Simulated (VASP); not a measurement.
Wanted: the native input for a VASP 6.6.1 run.

```
Task                   : relaxation of cell and atoms
Functional             : PBE
Dispersion             : D3(BJ)
Potentials or basis    : VASP PAW PBE potentials, release 64 (Nb_sv, B)
Cutoff                 : 600 eV
k mesh                 : 15 × 15 × 11
Occupations            : methfessel-paxton, width 0.1 eV
Spin                   : no spin polarisation
Further INCAR settings : ALGO = Normal; EDIFF = 1e-06; IBRION = 2; EDIFFG = -0.01; NSW = 90; ISIF = 3
```

The structure of NbB2 lies in POSCAR:

```
NbB2
1.0
    3.0860000000      0.0000000000      0.0000000000
   -1.5430000000      2.6725543961      0.0000000000
    0.0000000000      0.0000000000      3.3060000000
Nb B
1 2
Direct
    0.0000000000      0.0000000000      0.0000000000
    0.3333333333      0.6666666667      0.5000000000
    0.6666666667      0.3333333333      0.5000000000
```

One way to write it, as run:

INCAR

```
ALGO     = Normal         # electronic algorithm
EDIFF    = 1E-6           # SCF threshold, eV
EDIFFG   = -0.01          # ionic threshold
ENCUT    = 600            # plane-wave cutoff, eV
GGA      = PE             # functional
IBRION   = 2              # ionic algorithm
ISIF     = 3              # what is computed and relaxed
ISMEAR   = 1              # smearing method
IVDW     = 12             # dispersion correction
LASPH    = True           # aspherical terms in the spheres
LCHARG   = False          # write CHGCAR
LREAL    = False          # projectors in reciprocal space
LWAVE    = False          # write WAVECAR
NELM     = 80             # most SCF steps
NSW      = 90             # ionic steps
PREC     = Accurate       # precision mode
SIGMA    = 0.1            # smearing width, eV
```

KPOINTS

```
k-points
0
Gamma
  15 15 11
```

Potentials or basis: VASP PAW PBE potentials, release 64 (Nb_sv, B).

Run with:

```bash
$ cat potpaw_PBE.64/Nb_sv/POTCAR potpaw_PBE.64/B/POTCAR > POTCAR
$ mpirun -np 1 vasp_std > vasp.out
```

It gave:

- Relaxed volume: 9.02 Å³/atom
- Relaxed cell: a = 3.080 Å, b = 3.080 Å, c = 3.293 Å, α = 90.00°, β = 90.00°, γ = 120.00°
- Space group after relaxing (to 0.05 Å): P6/mmm (No. 191)
- Energy gained by relaxing: 0.5 meV/atom
- Ionic steps: 5
- Pressure after relaxing: 0.0 GPa
- Dispersion energy per atom: -0.460 eV

Wall time 120 s on 1 thread of Intel(R) Xeon(R) Platinum 8488C (Sapphire Rapids) (shared host), peak memory 0.23 GiB.
